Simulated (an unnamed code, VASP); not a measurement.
# AlP: VASP beside the unnamed code

Wanted: the spread between two codes on one cell, functional and k mesh. The cell is taken from a series of runs on this material, whose earlier steps may have relaxed, scaled, displaced or heated it; both programs get it as it stands.

Calculated with the unnamed code; plane waves, with VASP 6.6.1 beside it; LDA.

## Step 1: Starting point

It takes space group I-4m2 (No. 119, tetragonal). The conventional cell has a = 3.869 Å, b = 3.869 Å, c = 5.325 Å, α = 90.00°, β = 90.00°, γ = 90.00°. Nearest to Al lie 4 P at 2.35 Å. Nearest to P lie 4 Al at 2.35 Å. Farther neighbours are not listed.

## Step 2: VASP: zone-centre phonons, LDA, pair 1

Second derivatives magnify differences that forces hide, and they need a tight electronic threshold.

Lines of VASP's logs that name or quote its potential files are left out.

INCAR

```
SYSTEM = AlP
PREC = Accurate
ENCUT = 500
EDIFF = 1E-08
NELM = 120
ISMEAR = 0
SIGMA = 0.01
LREAL = .FALSE.
ALGO = Normal
GGA = CA
NBANDS = 10
LORBIT = 11
LWAVE = .FALSE.
LCHARG = .FALSE.
ISIF = 2
IBRION = 8
LEPSILON = .TRUE.
LASPH = .TRUE.
GGA_COMPAT = .FALSE.
EFERMI = MIDGAP
KPAR = 2
```

POSCAR

```
AlP
1.0
    0.0000000000      2.7358871289      2.6626100347
    2.7358871289      0.0000000000      2.6626100347
    2.7358871289      2.7358871289      0.0000000000
Al P
1 1
Direct
    0.0000000000      0.0000000000      0.0000000000
    0.7500000000      0.7500000000      0.7500000000
```

KPOINTS

```
Automatic mesh
0
Gamma
12 12 12
0 0 0
```

Potentials, in the order of the species: Al and P (LDA family, release 64).

Command:

```
mpirun -np 2 vasp_std
```

Numbers of over 12 decimals in the logs are rounded to 6 here.

The program printed:

```text
[banner, memory and clock lines left out]
running    2 mpi-ranks, on    1 nodes
 distrk:  each k-point on    1 cores,    2 groups
 distr:  one band on    1 cores,    1 groups

 POSCAR found type information on POSCAR AlP
 POSCAR found :  2 types and       2 ions
 LDA part: xc-table for (Slater(with rela. corr.)+CA(PZ))
 , standard interpolation
 POSCAR, INCAR and KPOINTS ok, starting setup
 FFT: planning ... GRIDC
 FFT: planning ... GRID_SOFT
 FFT: planning ... GRID
 WAVECAR not read
 entering main loop
       N       E                     dE             d eps       ncg     rms          rms(c)
DAV:   1     0.101255761100E+02    0.10126E+02   -0.30925E+03  3300   0.592E+02
DAV:   2    -0.110314614857E+02   -0.21157E+02   -0.20124E+02  4368   0.909E+01
DAV:   3    -0.118432583966E+02   -0.81180E+00   -0.81050E+00  4126   0.179E+01
DAV:   4    -0.118492246648E+02   -0.59663E-02   -0.59656E-02  4056   0.184E+00
DAV:   5    -0.118492885529E+02   -0.63888E-04   -0.63887E-04  4062   0.176E-01    0.473E+00
DAV:   6    -0.114808563844E+02    0.36843E+00   -0.72913E-01  3636   0.337E+00    0.295E+00
DAV:   7    -0.114142925934E+02    0.66564E-01   -0.23538E-01  4054   0.205E+00    0.147E+00
DAV:   8    -0.114092598840E+02    0.50327E-02   -0.17977E-02  3556   0.664E-01    0.185E-01
DAV:   9    -0.114090947851E+02    0.16510E-03   -0.11938E-03  3640   0.186E-01    0.561E-02
DAV:  10    -0.114091072863E+02   -0.12501E-04   -0.42028E-05  3824   0.367E-02    0.179E-02
DAV:  11    -0.114091094356E+02   -0.21493E-05   -0.48478E-06  3862   0.127E-02    0.137E-02
DAV:  12    -0.114091091821E+02    0.25345E-06   -0.16029E-06  3616   0.547E-03    0.224E-03
DAV:  13    -0.114091091743E+02    0.78167E-08   -0.57567E-08  3668   0.140E-03
   1 F= -.11409109E+02 E0= -.11409109E+02  d E =0.000000E+00
 Linear response reoptimize wavefunctions to high precision
DAV:   1    -0.114091091732E+02    0.10747E-08   -0.37536E-09  3668   0.329E-04
DAV:   2    -0.114091091732E+02    0.13529E-10   -0.37375E-11  1862   0.461E-05
 Linear response G [H, r] |phi>, progress :
  Direction:   1
       N       E                     dE             d eps       ncg     rms
RMM:   1    -0.404018729282E+02   -0.40402E+02   -0.34983E+00  8472   0.432E+01
RMM:   2    -0.305406850608E+02    0.98612E+01   -0.40440E+00  5418   0.120E+01
RMM:   3    -0.305206757847E+02    0.20009E-01   -0.12424E-01  5469   0.206E+00
RMM:   4    -0.305191293942E+02    0.15464E-02   -0.31688E-03  5705   0.323E-01
RMM:   5    -0.305190649931E+02    0.64401E-04   -0.30428E-04  5684   0.562E-02
RMM:   6    -0.305190464036E+02    0.18590E-04   -0.34524E-05  5861   0.111E-02
RMM:   7    -0.305190439095E+02    0.24941E-05   -0.62585E-06  5822   0.216E-03
RMM:   8    -0.305190434254E+02    0.48413E-06   -0.24106E-06  5999   0.480E-04
RMM:   9    -0.305190434133E+02    0.12036E-07    0.21460E-06  4864   0.119E-04
RMM:  10    -0.305190433843E+02    0.29065E-07   -0.20302E-06  3774   0.520E-05
RMM:  11    -0.305190433831E+02    0.11240E-08   -0.40373E-08  2971   0.409E-05
 Linear response G [H, r] |phi>, progress :
  Direction:   2
       N       E                     dE             d eps       ncg     rms
RMM:   1    -0.337486005920E+02   -0.33749E+02    0.34695E+01  8318   0.415E+01
RMM:   2    -0.267701459915E+02    0.69785E+01   -0.33555E+00  5389   0.110E+01
RMM:   3    -0.267553916604E+02    0.14754E-01   -0.10799E-01  5437   0.190E+00
RMM:   4    -0.267539948034E+02    0.13969E-02   -0.28846E-03  5679   0.304E-01
RMM:   5    -0.267539390457E+02    0.55758E-04   -0.27591E-04  5685   0.538E-02
RMM:   6    -0.267539225601E+02    0.16486E-04   -0.30553E-05  5878   0.108E-02
RMM:   7    -0.267539203575E+02    0.22026E-05   -0.43533E-06  5868   0.213E-03
RMM:   8    -0.267539199031E+02    0.45436E-06    0.84988E-07  5958   0.479E-04
RMM:   9    -0.267539202031E+02   -0.29998E-06    0.21299E-07  4838   0.123E-04
RMM:  10    -0.267539201670E+02    0.36079E-07    0.10950E-07  3879   0.559E-05
RMM:  11    -0.267539201665E+02    0.51803E-09    0.43708E-07  3060   0.445E-05
RMM:  12    -0.267539201661E+02    0.37457E-09   -0.12429E-06  2464   0.443E-05
RMM:  13    -0.267539201665E+02   -0.38179E-09    0.85693E-07  1946   0.441E-05
RMM:  14    -0.267539201665E+02   -0.20819E-10    0.32173E-07  1658   0.440E-05
 Linear response G [H, r] |phi>, progress :
  Direction:   3
       N       E                     dE             d eps       ncg     rms
RMM:   1    -0.367116991498E+02   -0.36712E+02    0.21105E+01  8263   0.426E+01
RMM:   2    -0.286605774567E+02    0.80511E+01   -0.37141E+00  5359   0.115E+01
RMM:   3    -0.286416303061E+02    0.18947E-01   -0.10637E-01  5401   0.198E+00
RMM:   4    -0.286410308831E+02    0.59942E-03   -0.19982E-03  5627   0.313E-01
RMM:   5    -0.286410528036E+02   -0.21921E-04   -0.72658E-05  5643   0.549E-02
RMM:   6    -0.286410540328E+02   -0.12292E-05   -0.29425E-06  5842   0.109E-02
RMM:   7    -0.286410541385E+02   -0.10574E-06   -0.60711E-08  5808   0.214E-03
[...]
change of polarisation eV/A/(eV/A) component  2 :     0.575     1.544    -0.350
 dielectric tensor                  component  2 :     2.610     8.009    -1.589
 Linear response to external field (no local field effect), progress :
  Direction:   3
       N       E                     dE             d eps       ncg     rms          rms(c)
[...]
change of polarisation eV/A/(eV/A) component  2 :     0.290     1.632     0.025
 dielectric tensor                  component  2 :     1.318     8.407     0.111
 Linear response to external field, progress :
  Direction:   3
       N       E                     dE             d eps       ncg     rms          rms(c)
RMM:   1    -0.855338389739E+00   -0.85534E+00   -0.35085E+00 12837   0.328E+00
RMM:   2    -0.885439641976E+00   -0.30101E-01   -0.12908E-02  9177   0.662E-01    0.143E+00
RMM:   3    -0.827929948417E+00    0.57510E-01   -0.40668E-02  9073   0.881E-01    0.735E-01
RMM:   4    -0.843079722500E+00   -0.15150E-01   -0.25026E-02  9212   0.722E-01    0.199E-01
RMM:   5    -0.856879905878E+00   -0.13800E-01   -0.97616E-04  9155   0.190E-01    0.493E-02
RMM:   6    -0.857099883812E+00   -0.21998E-03   -0.26141E-05  9536   0.318E-02    0.281E-02
RMM:   7    -0.857529506320E+00   -0.42962E-03   -0.26534E-06  9503   0.938E-03    0.160E-03
RMM:   8    -0.857559497354E+00   -0.29991E-04   -0.16837E-07  9869   0.214E-03    0.399E-04
RMM:   9    -0.857563879978E+00   -0.43826E-05    0.24790E-09  9748   0.607E-04    0.300E-04
RMM:  10    -0.857564545373E+00   -0.66540E-06    0.41724E-08  9008   0.112E-04    0.102E-04
RMM:  11    -0.857564357300E+00    0.18807E-06   -0.10494E-08  6674   0.451E-05    0.690E-06
 change of polarisation eV/A/(eV/A) component  3 :     0.557     0.155     1.601
 dielectric tensor                  component  3 :     2.529     0.705     8.269
 Linear response DOF=           4
 Linear response progress:
  Degree of freedom:   1/  4
       N       E                     dE             d eps       ncg     rms          rms(c)
RMM:   1    -0.726290750902E-02   -0.72629E-02   -0.11430E-03 23181   0.578E-01
RMM:   2    -0.599392517238E-02    0.12690E-02   -0.47058E-04 14809   0.137E-01    0.698E-02
RMM:   3    -0.593078700536E-02    0.63138E-04   -0.28667E-05 15715   0.303E-02    0.409E-02
RMM:   4    -0.593164259495E-02   -0.85559E-06   -0.24335E-05 15248   0.274E-02    0.663E-03
RMM:   5    -0.592283335537E-02    0.88092E-05   -0.10672E-06 15982   0.647E-03    0.938E-04
RMM:   6    -0.592115819607E-02    0.16752E-05   -0.18266E-08 16228   0.108E-03    0.406E-04
RMM:   7    -0.591960282544E-02    0.15554E-05    0.65699E-10 16177   0.394E-04    0.771E-05
RMM:   8    -0.591960738234E-02   -0.45569E-08   -0.30962E-09 16497   0.733E-05    0.300E-05
 first order change of Fermi-energy   0.17353E-04
 force on displaced ion       1 direction 1 : -10.509  -0.000  -0.000
 Born effective charge ion    1 direction 1 :   2.243   0.000   0.000
 Linear response progress:
  Degree of freedom:   2/  4
       N       E                     dE             d eps       ncg     rms          rms(c)
RMM:   1    -0.698916721063E-02   -0.69892E-02   -0.11663E-03 13176   0.563E-01
RMM:   2    -0.586663633311E-02    0.11225E-02   -0.44501E-04  8687   0.134E-01    0.674E-02
RMM:   3    -0.579981406486E-02    0.66822E-04   -0.22456E-05  9190   0.286E-02    0.398E-02
RMM:   4    -0.579103420738E-02    0.87799E-05   -0.20705E-05  8909   0.265E-02    0.555E-03
RMM:   5    -0.578086436703E-02    0.10170E-04   -0.96474E-07  9367   0.598E-03    0.902E-04
RMM:   6    -0.577878782754E-02    0.20765E-05   -0.26193E-08  9469   0.104E-03    0.390E-04
RMM:   7    -0.577737850054E-02    0.14093E-05   -0.41624E-09  9461   0.362E-04    0.746E-05
RMM:   8    -0.577736767608E-02    0.10824E-07   -0.19442E-10  9638   0.722E-05    0.286E-05
RMM:   9    -0.577736401158E-02    0.36645E-08   -0.46358E-10  9693   0.230E-05    0.276E-06
 first order change of Fermi-energy   0.11383E-03
 force on displaced ion       1 direction 3 :  -0.000  -0.000 -10.286
 Born effective charge ion    1 direction 3 :   0.000   0.000   2.145
 Linear response progress:
  Degree of freedom:   3/  4
       N       E                     dE             d eps       ncg     rms          rms(c)
RMM:   1    -0.503700663655E-01   -0.50370E-01    0.39365E-02 22454   0.148E+00
RMM:   2    -0.491267151812E-01    0.12434E-02   -0.10718E-03 14734   0.218E-01    0.117E-01
RMM:   3    -0.493892137925E-01   -0.26250E-03   -0.15551E-04 15328   0.602E-02    0.618E-02
RMM:   4    -0.498521210472E-01   -0.46291E-03   -0.10253E-04 15307   0.454E-02    0.144E-02
RMM:   5    -0.498469934093E-01    0.51276E-05   -0.59370E-06 15946   0.139E-02    0.611E-03
RMM:   6    -0.498477684900E-01   -0.77508E-06   -0.52865E-08 16404   0.188E-03    0.529E-03
RMM:   7    -0.498513480738E-01   -0.35796E-05   -0.57152E-08 16116   0.108E-03    0.795E-04
RMM:   8    -0.498506481498E-01    0.69992E-06    0.42765E-10 16605   0.198E-04    0.144E-04
RMM:   9    -0.498503630921E-01    0.28506E-06    0.34023E-09 16341   0.672E-05    0.143E-05
RMM:  10    -0.498504017115E-01   -0.38619E-07   -0.74235E-09 17276   0.115E-05    0.819E-06
RMM:  11    -0.498504169986E-01   -0.15287E-07   -0.49987E-09 16313   0.390E-06    0.184E-06
RMM:  12    -0.498504122569E-01    0.47417E-08    0.87454E-09 11665   0.161E-06    0.634E-07
 first order change of Fermi-energy   0.42485E-04
 force on displaced ion       2 direction 1 : -10.506   0.000   0.000
 Born effective charge ion    2 direction 1 :  -2.245   0.000   0.000
 Linear response progress:
  Degree of freedom:   4/  4
       N       E                     dE             d eps       ncg     rms          rms(c)
RMM:   1    -0.499242266741E-01   -0.49924E-01    0.38699E-02 13064   0.147E+00
RMM:   2    -0.488768368977E-01    0.10474E-02   -0.10169E-03  8673   0.213E-01    0.113E-01
RMM:   3    -0.491334784908E-01   -0.25664E-03   -0.13604E-04  8956   0.573E-02    0.602E-02
RMM:   4    -0.495819733001E-01   -0.44849E-03   -0.91353E-05  9002   0.435E-02    0.140E-02
RMM:   5    -0.495762327962E-01    0.57405E-05   -0.54883E-06  9310   0.132E-02    0.588E-03
RMM:   6    -0.495767891481E-01   -0.55635E-06   -0.52566E-08  9588   0.179E-03    0.509E-03
RMM:   7    -0.495799378830E-01   -0.31487E-05   -0.49133E-08  9343   0.102E-03    0.813E-04
RMM:   8    -0.495791128015E-01    0.82508E-06   -0.10831E-09  9688   0.193E-04    0.134E-04
RMM:   9    -0.495788364198E-01    0.27638E-06   -0.16547E-10  9465   0.657E-05    0.158E-05
RMM:  10    -0.495788319816E-01    0.44382E-08   -0.67966E-09 10101   0.137E-05    0.110E-05
 first order change of Fermi-energy   0.56668E-03
 force on displaced ion       2 direction 3 :  -0.000  -0.000 -10.281
 Born effective charge ion    2 direction 3 :   0.000   0.000  -2.147
 Born effective charges drift removed
 Linear response finished
```

OUTCAR, selected parts (step 2):

```text
ion  position               nearest neighbor table
   1  0.000  0.000  0.000-   2 2.35   2 2.35   2 2.35   2 2.35
   2  0.750  0.750  0.750-   1 2.35   1 2.35   1 2.35   1 2.35

  LATTYP: Found a body centered tetragonal cell.
 ALAT       =     3.8691286828
 C/A-ratio  =     1.3763357350

 Subroutine GETGRP returns: Found  8 space group operations
 (whereof  8 operations were pure point group operations)

The static configuration has the point symmetry D_2d.

 Found    163 irreducible k-points:

   k-points           NKPTS =    163   k-points in BZ     NKDIM =    163   number of bands    NBANDS=     10

   dimension x,y,z NGX =    28 NGY =   28 NGZ =   28
   dimension x,y,z NGXF=    56 NGYF=   56 NGZF=   56

   ENCUT  =  500.0 eV  36.75 Ry    6.06 a.u.   6.96  6.96  7.05*2*pi/ulx,y,z

   NELECT =       8.0000    total number of electrons

 k-points in reciprocal lattice and weights: Automatic mesh
   0.00000000  0.00000000  0.00000000       0.001
   0.08333333  0.00000000  0.00000000       0.005
   0.16666667  0.00000000  0.00000000       0.005
   0.25000000  0.00000000  0.00000000       0.005
   0.33333333  0.00000000  0.00000000       0.005
   0.41666667 -0.00000000  0.00000000       0.005
   0.50000000  0.00000000  0.00000000       0.002
   0.08333333  0.08333333  0.00000000       0.001
   0.16666667  0.08333333  0.00000000       0.005
[...]
-0.33333333  0.16666667  0.50000000       0.002
  -0.25000000  0.25000000  0.50000000       0.001

 average (electrostatic) potential at core
       1 -73.0513       2 -83.5580

  Total        0.0139033      0.0139033      0.4152353      0.0000000     -0.0000000     -0.0000000
  in kB        0.5588479      0.5588479     16.6905626      0.0000000     -0.0000000     -0.0000000
  external PRESSURE =       5.9360861 kB  Pullay stress =       0.0000000 kB

  energy-cutoff  :      500.00
  volume of cell :       39.86
      direct lattice vectors                 reciprocal lattice vectors
     0.000000000  2.735887129  2.662610035    -0.182756077  0.182756077  0.187785667
     2.735887129  0.000000000  2.662610035     0.182756077 -0.182756077  0.187785667
     2.735887129  2.735887129  0.000000000     0.182756077  0.182756077 -0.187785667

 POSITION                                       TOTAL-FORCE (eV/Angst)
 -----------------------------------------------------------------------------------
      0.00000      0.00000      0.00000        -0.000000     -0.000000     -0.000000
      4.10383      4.10383      3.99392         0.000000      0.000000      0.000000
 -----------------------------------------------------------------------------------
    total drift:                               -0.000000     -0.000000      0.000000

 MACROSCOPIC STATIC DIELECTRIC TENSOR (including local field effects in DFT)
 ------------------------------------------------------
           8.406696     0.000000     0.000000
           0.000000     8.406696     0.000000
           0.000000    -0.000000     8.269485
 ------------------------------------------------------

 PIEZOELECTRIC TENSOR (including local field effects)  for field in x, y, z        (C/m^2)
          XX          YY          ZZ          XY          YZ          ZX
  --------------------------------------------------------------------------------
  x     0.00000     0.00000     0.00000     0.00000     0.67257     0.00000
  y    -0.00000     0.00000     0.00000     0.00000     0.00000     0.67257
  z     0.00000     0.00000     0.00000     0.68658     0.00000     0.00000

 BORN EFFECTIVE CHARGES (including local field effects) (in |e|, cummulative output)
 ---------------------------------------------------------------------------------
 ion    1
    1     2.24485     0.00000     0.00000
    2     0.00000     2.24485     0.00000
    3     0.00000     0.00000     2.14610
 ion    2
    1    -2.24485     0.00000     0.00000
    2     0.00000    -2.24485     0.00000
    3     0.00000     0.00000    -2.14610

 Eigenvectors and eigenvalues of the dynamical matrix
 ----------------------------------------------------

   1 f  =   13.345225 THz    83.850519 2PiTHz  445.148777 cm-1    55.191389 meV
             X         Y         Z           dx          dy          dz
      0.000000  0.000000  0.000000     0.000000    0.731111   -0.000000
      4.103831  4.103831  3.993915     0.000000   -0.682259    0.000000

   2 f  =   13.345225 THz    83.850519 2PiTHz  445.148777 cm-1    55.191389 meV
             X         Y         Z           dx          dy          dz
      0.000000  0.000000  0.000000     0.731111   -0.000000    0.000000
      4.103831  4.103831  3.993915    -0.682259    0.000000    0.000000

   3 f  =   13.201884 THz    82.949885 2PiTHz  440.367455 cm-1    54.598581 meV
             X         Y         Z           dx          dy          dz
      0.000000  0.000000  0.000000     0.000000   -0.000000   -0.731144
      4.103831  4.103831  3.993915    -0.000000    0.000000    0.682223

   4 f/i=    0.000986 THz     0.006196 2PiTHz    0.032891 cm-1     0.004078 meV
             X         Y         Z           dx          dy          dz
      0.000000  0.000000  0.000000     0.235874    0.640188    0.000000
      4.103831  4.103831  3.993915     0.252763    0.686027    0.000000

   5 f/i=    0.000986 THz     0.006196 2PiTHz    0.032891 cm-1     0.004078 meV
             X         Y         Z           dx          dy          dz
      0.000000  0.000000  0.000000    -0.640188    0.235874    0.000000
      4.103831  4.103831  3.993915    -0.686027    0.252763    0.000000

   6 f/i=    0.001627 THz     0.010223 2PiTHz    0.054272 cm-1     0.006729 meV
             X         Y         Z           dx          dy          dz
      0.000000  0.000000  0.000000     0.000000   -0.000000    0.682223
      4.103831  4.103831  3.993915     0.000000   -0.000000    0.731144

 MACROSCOPIC STATIC DIELECTRIC TENSOR IONIC CONTRIBUTION
 ------------------------------------------------------
           2.177190     0.000000     0.000000
           0.000000     2.177190     0.000000
           0.000000     0.000000     2.033307
 ------------------------------------------------------

 ELASTIC MODULI CONTR FROM IONIC RELAXATION (kBar)
 Direction    XX          YY          ZZ          XY          YZ          ZX
 --------------------------------------------------------------------------------
 XX           0.0000      0.0000      0.0000      0.0000      0.0000      0.0000
 YY           0.0000      0.0000      0.0000      0.0000      0.0000      0.0000
 ZZ           0.0000      0.0000      0.0000      0.0000      0.0000      0.0000
 XY           0.0000      0.0000      0.0000   -304.6443      0.0000      0.0000
 YZ           0.0000      0.0000      0.0000      0.0000   -292.5358      0.0000
 ZX           0.0000      0.0000      0.0000      0.0000      0.0000   -277.8990
 --------------------------------------------------------------------------------

 PIEZOELECTRIC TENSOR IONIC CONTR  for field in x, y, z        (C/m^2)
          XX          YY          ZZ          XY          YZ          ZX
  --------------------------------------------------------------------------------
  x     0.00000     0.00000     0.00000     0.00000    -0.75095     0.00000
  y     0.00000     0.00000     0.00000     0.00000     0.00000    -0.73192
  z     0.00000     0.00000     0.00000    -0.74058     0.00000     0.00000
```

(Part 1 of 2 ends here.)

[Lines on the potential files, build, host, timing and source positions are cut from VASP's logs without a mark.]

[Logs are printed without paths, hosts, clocks, repeated set-up lines and the standing remarks that a program may print on its own settings, such as how far it seeks lower states.]

[Hosts, paths, dates, database ids (printed as entryN), source tags and the programs' standing remarks are cut or masked in the printed files.]

[VASP runs that did not converge can be left out without a line of their own.]
